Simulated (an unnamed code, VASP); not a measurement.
# Cross-check of NaI between VASP and the unnamed code, part 2 of 2

Wanted: the spread between two codes on one cell, functional and k mesh. The cell is taken from a series of runs on this material, whose earlier steps may have relaxed, scaled, displaced or heated it; both programs get it as it stands.

VASP 6.6.1 and the unnamed code.

So far: The starting structure; VASP: single point, HF with an exact-exchange share of 1.

## 3. The unnamed code: single point, HF with an exact-exchange share of 1

Level of this step: the unnamed code beside VASP: Kohn-Sham DFT, plane waves, HF (unnamed code).

The unnamed code runs on its default PAW (the set named soft_2) files.

The same cell, functional and mesh now go to the unnamed code, which takes its cutoff from its data sets.

Input file input.yaml:

```yaml
crystal:
  lattice:
    - [0.0, 3.2364, 3.2364]
    - [3.2364, 0.0, 3.2364]
    - [3.2364, 3.2364, 0.0]
  atoms:
    - { symbol: Na, position: [0.0, 0.0, 0.0] }
    - { symbol: I, position: [0.5, 0.5, 0.5] }
kpoints:
  mp_grid: { grid: [4, 4, 4] }
  band_path:
    path:
      - [0.0, 0.0, 0.0]
      - [0.5, 0.0, 0.5]
      - [0.625, 0.25, 0.625]
      - [0.375, 0.375, 0.75]
      - [0.5, 0.5, 0.5]
      - [0.5, 0.25, 0.75]
    npoints: 1
hamiltonian:
  xc: hf
scf:
  occupations: { method: fixed }
  n_extra_bands: 4
output:
  eigenvalues: true
```

Command:

```sh
$ dft run input.yaml --threads 3 --pin off --max-ram 92160MiB --backend cuda --events-out ev --progress --plain --runs-dir out --devices 1 --max-vram 13GiB
```

Numbers of over 12 decimals in the logs are rounded to 6 here.

What it wrote:

```text
scf.n_extra_bands = 4 over 13 filled bands (N_el = 26.0): the run solves 17 bands
GPUs: using 1 of 1 available (devices: 1).
Engine: dft, x86_64-unknown-linux-gnu
Pseudopotentials: kind: paw
Pseudopotential: Na, paw, valence charge 9, recommended cutoff 420 eV (normal), Na.paw
Pseudopotential: I, paw, valence charge 17, recommended cutoff 420 eV (normal), I.paw
Functional definition: HF
  exchange = exact_x
  correlation = 0
davidson cushion auto → on  (no smearing: the cushion is to keep the highest requested band from converging to the state above it; pin scf.eigensolver.cushion to override)
device memory: the entry about to start is reckoned to put 1.0 GiB on a device that reports 67.7 GiB free (of which the cap on the GPU budget leaves the run 13.0 GiB)
GPU FFT provider: cuFFT
GPU libraries: cuBLAS 13.8.2, cuFFT 12.4.0, cuSOLVER 12.3.4
Crystal: 2 atoms, lattice volume = 67.798 Å³
Basis set: ecut = 420 eV, 1363 PW (Γ)
Bands: 17, of which v1, the nominal top of the filled ones, is band 13 counted from 1 (12 counted from 0)
Symmetry: 48 space group operations
Space group: Fm-3m (ITA 225), of the structure as read, at distance tolerance 4.1e-5 Å
k-points: 8 of 64
Non-local potential: Na, projectors of the file, l = 0: 3, l = 1: 2, l = 2: 1
Non-local potential: I, projectors of the file, l = 0: 2, l = 1: 2, l = 2: 2, l = 3: 2
PAW form: soft (Blöchl's): semilocal exchange-correlation on the pseudo side does not see the compensation charge
PAW frozen core: Na, regenerated for the run's functional, and the local potential with it (the file was generated under x = pbe(κ = 0.804, μ = 0.219515), c = pbe(β = 0.066725))
PAW frozen core: I, regenerated for the run's functional, and the local potential with it (the file was generated under x = pbe(κ = 0.804, μ = 0.219515), c = pbe(β = 0.066725))
PAW one-centre angular grid: Na, 110 points (default); XC on 64 Gauss nodes
PAW one-centre angular grid: I, 590 points (default); XC on 64 Gauss nodes
Initial density: superposition of atomic densities (neutral atoms: chi_scale 0, normalization atom), corrected by the library's trained network
Initial wavefunctions: pseudopotential atomic-orbital guess
GPU buffer pool allocated for 32768 grid points (all kernels)
GPU transforms: local potential and band sums: pruned to the plane-wave sphere, on 30×32×32
Functional: x = pbe(κ = 0.804, μ = 0.219515), c = none, warm-up for x = 0 pbe(κ = 0.804, μ = 0.219515) + 1 exact, c = none
SCF iter   1: F=—  HF=-8913.336377 eV  |F-HF|=—  |Δ(HF+E_count)|=         —  Δρ=5.16e-3  dr2=1.45e-2  ethr=1.77e-3  ⟨swp⟩=10.4  Hψ=665  notcnv=0
preconditioner: auto → none  [insulator: Δε(μ)=3.678 eV  Ē_g=10.577 eV  n_scr=14 (ndim 8)  ℏωp=12.8 eV  f_vac=0.068]
iter 2 solved again at ethr=1.01e-6 eV; its pass at ethr=5.57e-5 eV (dr2=2.63e-4 eV) is discarded
SCF iter   2: F=-8913.327409 eV  HF=-8913.327409 eV  |F-HF|=2.46e-7  |Δ(HF+E_count)|=   8.97e-3  Δρ=7.41e-4  dr2=2.63e-4  ethr=1.01e-6  ⟨swp⟩=3.0  Hψ=767  notcnv=0  defer=1
SCF 1 stopped early in 2 iterations: F = -8913.327409 eV  dr2 = 2.63e-4
  greatest PAW one-centre occupation: 1.000 electrons in one spin orbital (limit 2), on the Na atom at site 0 (counted from 0), in its partial waves of l = 0
device memory: the entry about to start is reckoned to put 1.6 GiB on a device that reports 67.7 GiB free (of which the cap on the GPU budget leaves the run 13.0 GiB)
GPU FFT provider: cuFFT
GPU libraries: cuBLAS 13.8.2, cuFFT 12.4.0, cuSOLVER 12.3.4
Initial density: handed on by an earlier stage of this run
Initial wavefunctions: those handed on with the density
GPU buffer pool allocated for 32768 grid points (all kernels)
GPU transforms: local potential and band sums: pruned to the plane-wave sphere, on 30×32×32
Functional: x = 0 pbe(κ = 0.804, μ = 0.219515) + 1 exact, c = none
Exchange kernel: α = 1.0000, full range, Wigner–Seitz truncation, v(0) = 9222.3833 eV·Å³, q-mesh 4×4×4, nearest image of the exchange supercell L = 18.31 Å, pair-density grid 20×20×20, without the augmentation charges, whose exchange is taken in its separable form by FFT convolution over the k-point mesh (sized by the pseudopotential files, 25×25×25 at the most), smooth part of the exact exchange by density-matrix convolution in up to 1.53 GiB of GPU memory as planned if the GPU has room (build and FFT work areas not counted)
Frozen-core exchange: fock
SCF iter   1: F=—  HF=-8930.619580 eV  |F-HF|=—  |Δ(HF+E_count)|=         —  Δρ=1.01e-2  dr2=3.86e-2  ethr=1.01e-5  ⟨swp⟩=5.9  Hψ=614  notcnv=0
preconditioner: auto → none  [insulator: Δε(μ)=10.393 eV  Ē_g=15.707 eV  n_scr=14 (ndim 8)  ℏωp=11.0 eV  f_vac=0.068]
SCF iter   2: F=—  HF=-8930.589499 eV  |F-HF|=—  |Δ(HF+E_count)|=   3.01e-2  Δρ=2.53e-3  dr2=3.98e-2  ethr=1.01e-5  ⟨swp⟩=4.0  Hψ=422  notcnv=0
SCF iter   3: F=—  HF=-8930.716100 eV  |F-HF|=—  |Δ(HF+E_count)|=   1.27e-1  Δρ=3.82e-3  dr2=8.54e-3  ethr=1.01e-5  ⟨swp⟩=4.0  Hψ=571  notcnv=0
SCF iter   4: F=—  HF=-8930.722274 eV  |F-HF|=—  |Δ(HF+E_count)|=   6.17e-3  Δρ=1.74e-3  dr2=1.15e-3  ethr=1.01e-5  ⟨swp⟩=4.0  Hψ=426  notcnv=0
SCF iter   5: F=-8930.722389 eV  HF=-8930.722526 eV  |F-HF|=1.37e-4  |Δ(HF+E_count)|=   2.52e-4  Δρ=5.51e-4  dr2=1.12e-4  ethr=3.26e-6  ⟨swp⟩=3.9  Hψ=397  notcnv=0
SCF 2 stopped early in 5 iterations: F = -8930.722389 eV  dr2 = 1.12e-4
  greatest PAW one-centre occupation: 1.000 electrons in one spin orbital (limit 2), on the Na atom at site 0 (counted from 0), in its partial waves of l = 1
hybrid outer 1: dexx = +1.847e-1 eV, tail = 2.55e-3 eV
GPU FFT provider: cuFFT
GPU libraries: cuBLAS 13.8.2, cuFFT 12.4.0, cuSOLVER 12.3.4
GPU buffer pool allocated for 32768 grid points (all kernels)
GPU transforms: local potential and band sums: pruned to the plane-wave sphere, on 30×32×32
Exchange kernel: α = 1.0000, full range, Wigner–Seitz truncation, v(0) = 9222.3833 eV·Å³, q-mesh 4×4×4, nearest image of the exchange supercell L = 18.31 Å, pair-density grid 20×20×20, without the augmentation charges, whose exchange is taken in its separable form by FFT convolution over the k-point mesh (sized by the pseudopotential files, 25×25×25 at the most), smooth part of the exact exchange by density-matrix convolution in up to 1.53 GiB of GPU memory as planned if the GPU has room (build and FFT work areas not counted)
Frozen-core exchange: fock
SCF iter   1: F=—  HF=-8930.716479 eV  |F-HF|=—  |Δ(HF+E_count)|=         —  Δρ=7.64e-4  dr2=2.31e-4  ethr=4.90e-5  ⟨swp⟩=2.9  Hψ=315  notcnv=0
preconditioner: auto → none  [insulator: Δε(μ)=10.855 eV  Ē_g=15.825 eV  n_scr=14 (ndim 8)  ℏωp=11.0 eV  f_vac=0.109]
SCF iter   2: F=—  HF=-8930.716507 eV  |F-HF|=—  |Δ(HF+E_count)|=   2.84e-5  Δρ=3.87e-4  dr2=6.40e-5  ethr=7.10e-7  ⟨swp⟩=3.8  Hψ=412  notcnv=0
SCF iter   3: F=—  HF=-8930.716475 eV  |F-HF|=—  |Δ(HF+E_count)|=   3.28e-5  Δρ=1.67e-4  dr2=1.81e-5  ethr=2.37e-7  ⟨swp⟩=3.1  Hψ=384  notcnv=0
SCF iter   4: F=—  HF=-8930.716468 eV  |F-HF|=—  |Δ(HF+E_count)|=   6.65e-6  Δρ=7.48e-5  dr2=2.91e-6  ethr=4.22e-8  ⟨swp⟩=2.5  Hψ=310  notcnv=0  defer=2
iter 5 solved again at ethr=3.65e-10 eV; its pass at ethr=8.39e-9 eV (dr2=9.48e-8 eV) is discarded
SCF iter   5: F=-8930.716465 eV  HF=-8930.716466 eV  |F-HF|=2.06e-7  |Δ(HF+E_count)|=   2.32e-6  Δρ=1.97e-5  dr2=1.26e-7  ethr=3.65e-10  ⟨swp⟩=3.1  Hψ=695  notcnv=0
SCF 3 stopped early in 5 iterations: F = -8930.716465 eV  dr2 = 1.26e-7
hybrid outer 2: dexx = +1.378e-4 eV, tail = 1.75e-5 eV, Δε = 9.77e-2 eV (about 1.29e-2 eV left of the loop's levels)
GPU FFT provider: cuFFT
GPU libraries: cuBLAS 13.8.2, cuFFT 12.4.0, cuSOLVER 12.3.4
GPU buffer pool allocated for 32768 grid points (all kernels)
GPU transforms: local potential and band sums: pruned to the plane-wave sphere, on 30×32×32
Exchange kernel: α = 1.0000, full range, Wigner–Seitz truncation, v(0) = 9222.3833 eV·Å³, q-mesh 4×4×4, nearest image of the exchange supercell L = 18.31 Å, pair-density grid 20×20×20, without the augmentation charges, whose exchange is taken in its separable form by FFT convolution over the k-point mesh (sized by the pseudopotential files, 25×25×25 at the most), smooth part of the exact exchange by density-matrix convolution in up to 1.53 GiB of GPU memory as planned if the GPU has room (build and FFT work areas not counted)
Frozen-core exchange: fock
SCF iter   1: F=—  HF=-8930.716462 eV  |F-HF|=—  |Δ(HF+E_count)|=         —  Δρ=3.68e-5  dr2=4.48e-7  ethr=3.36e-7  ⟨swp⟩=2.2  Hψ=307  notcnv=0
preconditioner: auto → none  [insulator: Δε(μ)=10.845 eV  Ē_g=15.818 eV  n_scr=14 (ndim 8)  ℏωp=11.0 eV  f_vac=0.108]
SCF iter   2: F=—  HF=-8930.716462 eV  |F-HF|=—  |Δ(HF+E_count)|=   2.45e-7  Δρ=1.87e-5  dr2=1.28e-7  ethr=1.38e-9  ⟨swp⟩=4.1  Hψ=487  notcnv=0
iter 3 solved again at ethr=2.58e-11 eV; its pass at ethr=4.55e-10 eV (dr2=6.71e-9 eV) is discarded
SCF iter   3: F=-8930.716462 eV  HF=-8930.716462 eV  |F-HF|=1.22e-8  |Δ(HF+E_count)|=   7.21e-8  Δρ=4.87e-6  dr2=1.60e-8  ethr=2.58e-11  ⟨swp⟩=2.4  Hψ=686  notcnv=0  defer=1
SCF 4 converged in 3 iterations: F = -8930.716462 eV  dr2 = 1.60e-8
hybrid outer 3: dexx = +4.044e-7 eV, tail = 1.03e-7 eV, Δε = 2.90e-3 eV (about 5.31e-4 eV left of the loop's levels)
device memory: the entry about to start is reckoned to put 0.4 GiB on a device that reports 60.6 GiB free (of which the cap on the GPU budget leaves the run 13.0 GiB)
NSCF: frozen V_eff on 6 k-points
hybrid SCF converged: 3 outer / 13 inner (+2 warm-up), last move |dexx| = 4.04e-7 eV, tail = 1.03e-7 eV
Stability not checked: this state was not tested for a lower state beside it, because the functional holds exact exchange (a hybrid, or Hartree-Fock), whose exchange loop this test does not read (fock_operator; see scf.lower_state_search)
Free energy (F): -8930.716462 eV
Frozen-core exchange: fock
Harris-Foulkes:  -8930.716462 eV  (|F-HF|=1.22e-8)
Internal energy: -8930.716462 eV  (E = F + TS)
E sigma→0 (E₀):  -8930.716462 eV
Fermi energy:    -0.100729 eV
--- Per-component energies (eV) ---
  E_band       = -884.458789
  E_kinetic    = 310.663793
  E_local      = -3340.383343  (includes V_loc(G=0)·N_el)
  E_nonlocal   = 15.100730
  E_hartree    = 1518.778174
  E_xc         = 0.000000
  E_vxc        = 0.000000  (∫ρ·V_xc dr)
  E_exx        = -417.551875  (= α·E_x^exact, valence–valence)
  E_paw        = -4758.271345  (= ΣΔE_a)
  E_vpaw       = -72.294992  (= ΣTr[D̂ρ^β])
  E_aug_tail   = 0.000023  (compensation charges beyond the density's cutoff)
  E_ewald      = -2257.850118
  E_core_change = -1.202502  (= ΣΔE_core)
  E_smearing   = -0.000000  (= −TS)
  E_closure    = -0.000000  (closes the sum)
  Σ components = -8930.716462   (vs F -8930.716462, Δ=0.00e0)
--- Band table (eV; the first three rows and the last of 8) ---
  k-point 0: bands = [... 9 lower, -14.9365, -0.1007, -0.1007, -0.1007, 10.7440, 15.0945, 15.0945, 15.0945]
  k-point 1: bands = [... 9 lower, -14.6994, -1.7071, -0.3023, -0.3023, 12.0034, 14.7952, 15.2628, 15.2628]
  k-point 2: bands = [... 9 lower, -14.4369, -2.9872, -0.4944, -0.4944, 11.9230, 14.6904, 14.6904, 16.9074]
  k-point 7: bands = [... 9 lower, -14.2917, -1.9943, -1.9943, -1.2818, 13.1068, 14.6016, 14.6016, 15.4321]
```

Run time: 20 s. Hardware: 1 × NVIDIA H100 80GB HBM3 (shared by up to 6 runs) with 3 threads of AMD EPYC 7R13 (Zen 3), shared host; peak memory 1.1 GiB.

## 4. Comparison

Known differences besides the potentials themselves: exact exchange at q = 0 is treated differently, which shows on coarse meshes; VASP keeps PBE cores, the unnamed code makes them for the functional; fixed occupations in the unnamed code, narrow Gaussian smearing in VASP; the data sets hold 26 valence electrons in the unnamed code (on its default PAW (the set named soft_2) files) and 14 in VASP; the cutoff is 420 eV in the unnamed code and 400 eV in VASP; VASP takes a coarser grid for exact exchange (PRECFOCK = Fast). Total energies have different zeros and are not compared.

The two programs side by side:

```tsv
quantity	unnamed code	VASP	difference
gap on the k mesh (eV)	10.845	10.894	-0.049
```

A gap on the mesh is an upper bound, since the band edges may lie between its points.

## 5. What came out

- difference in gap on the k mesh (single point, HF with an exact-exchange share of 1): -0.049 eV

**Reading.** The difference in gap on the k mesh is -0.049 eV (single point, HF with an exact-exchange share of 1), within the 0.08 eV picked in this series as the mark of a large difference. The data sets hold unlike numbers of valence electrons (26 in the unnamed code and 14 in VASP), so part of the differences may come from the potentials. Such differences can come from data sets, numerical settings and the points named under the comparisons, not from the functional's error against experiment.

[Lines on the potential files, build, host, timing and source positions are cut from VASP's logs without a mark.]

[Logs are printed without paths, hosts, clocks, repeated set-up lines and the standing remarks that a program may print on its own settings, such as how far it seeks lower states.]

[Hosts, paths, dates, database ids (printed as entryN), source tags and the programs' standing remarks are cut or masked in the printed files.]

[VASP runs that did not converge can be left out without a line of their own.]
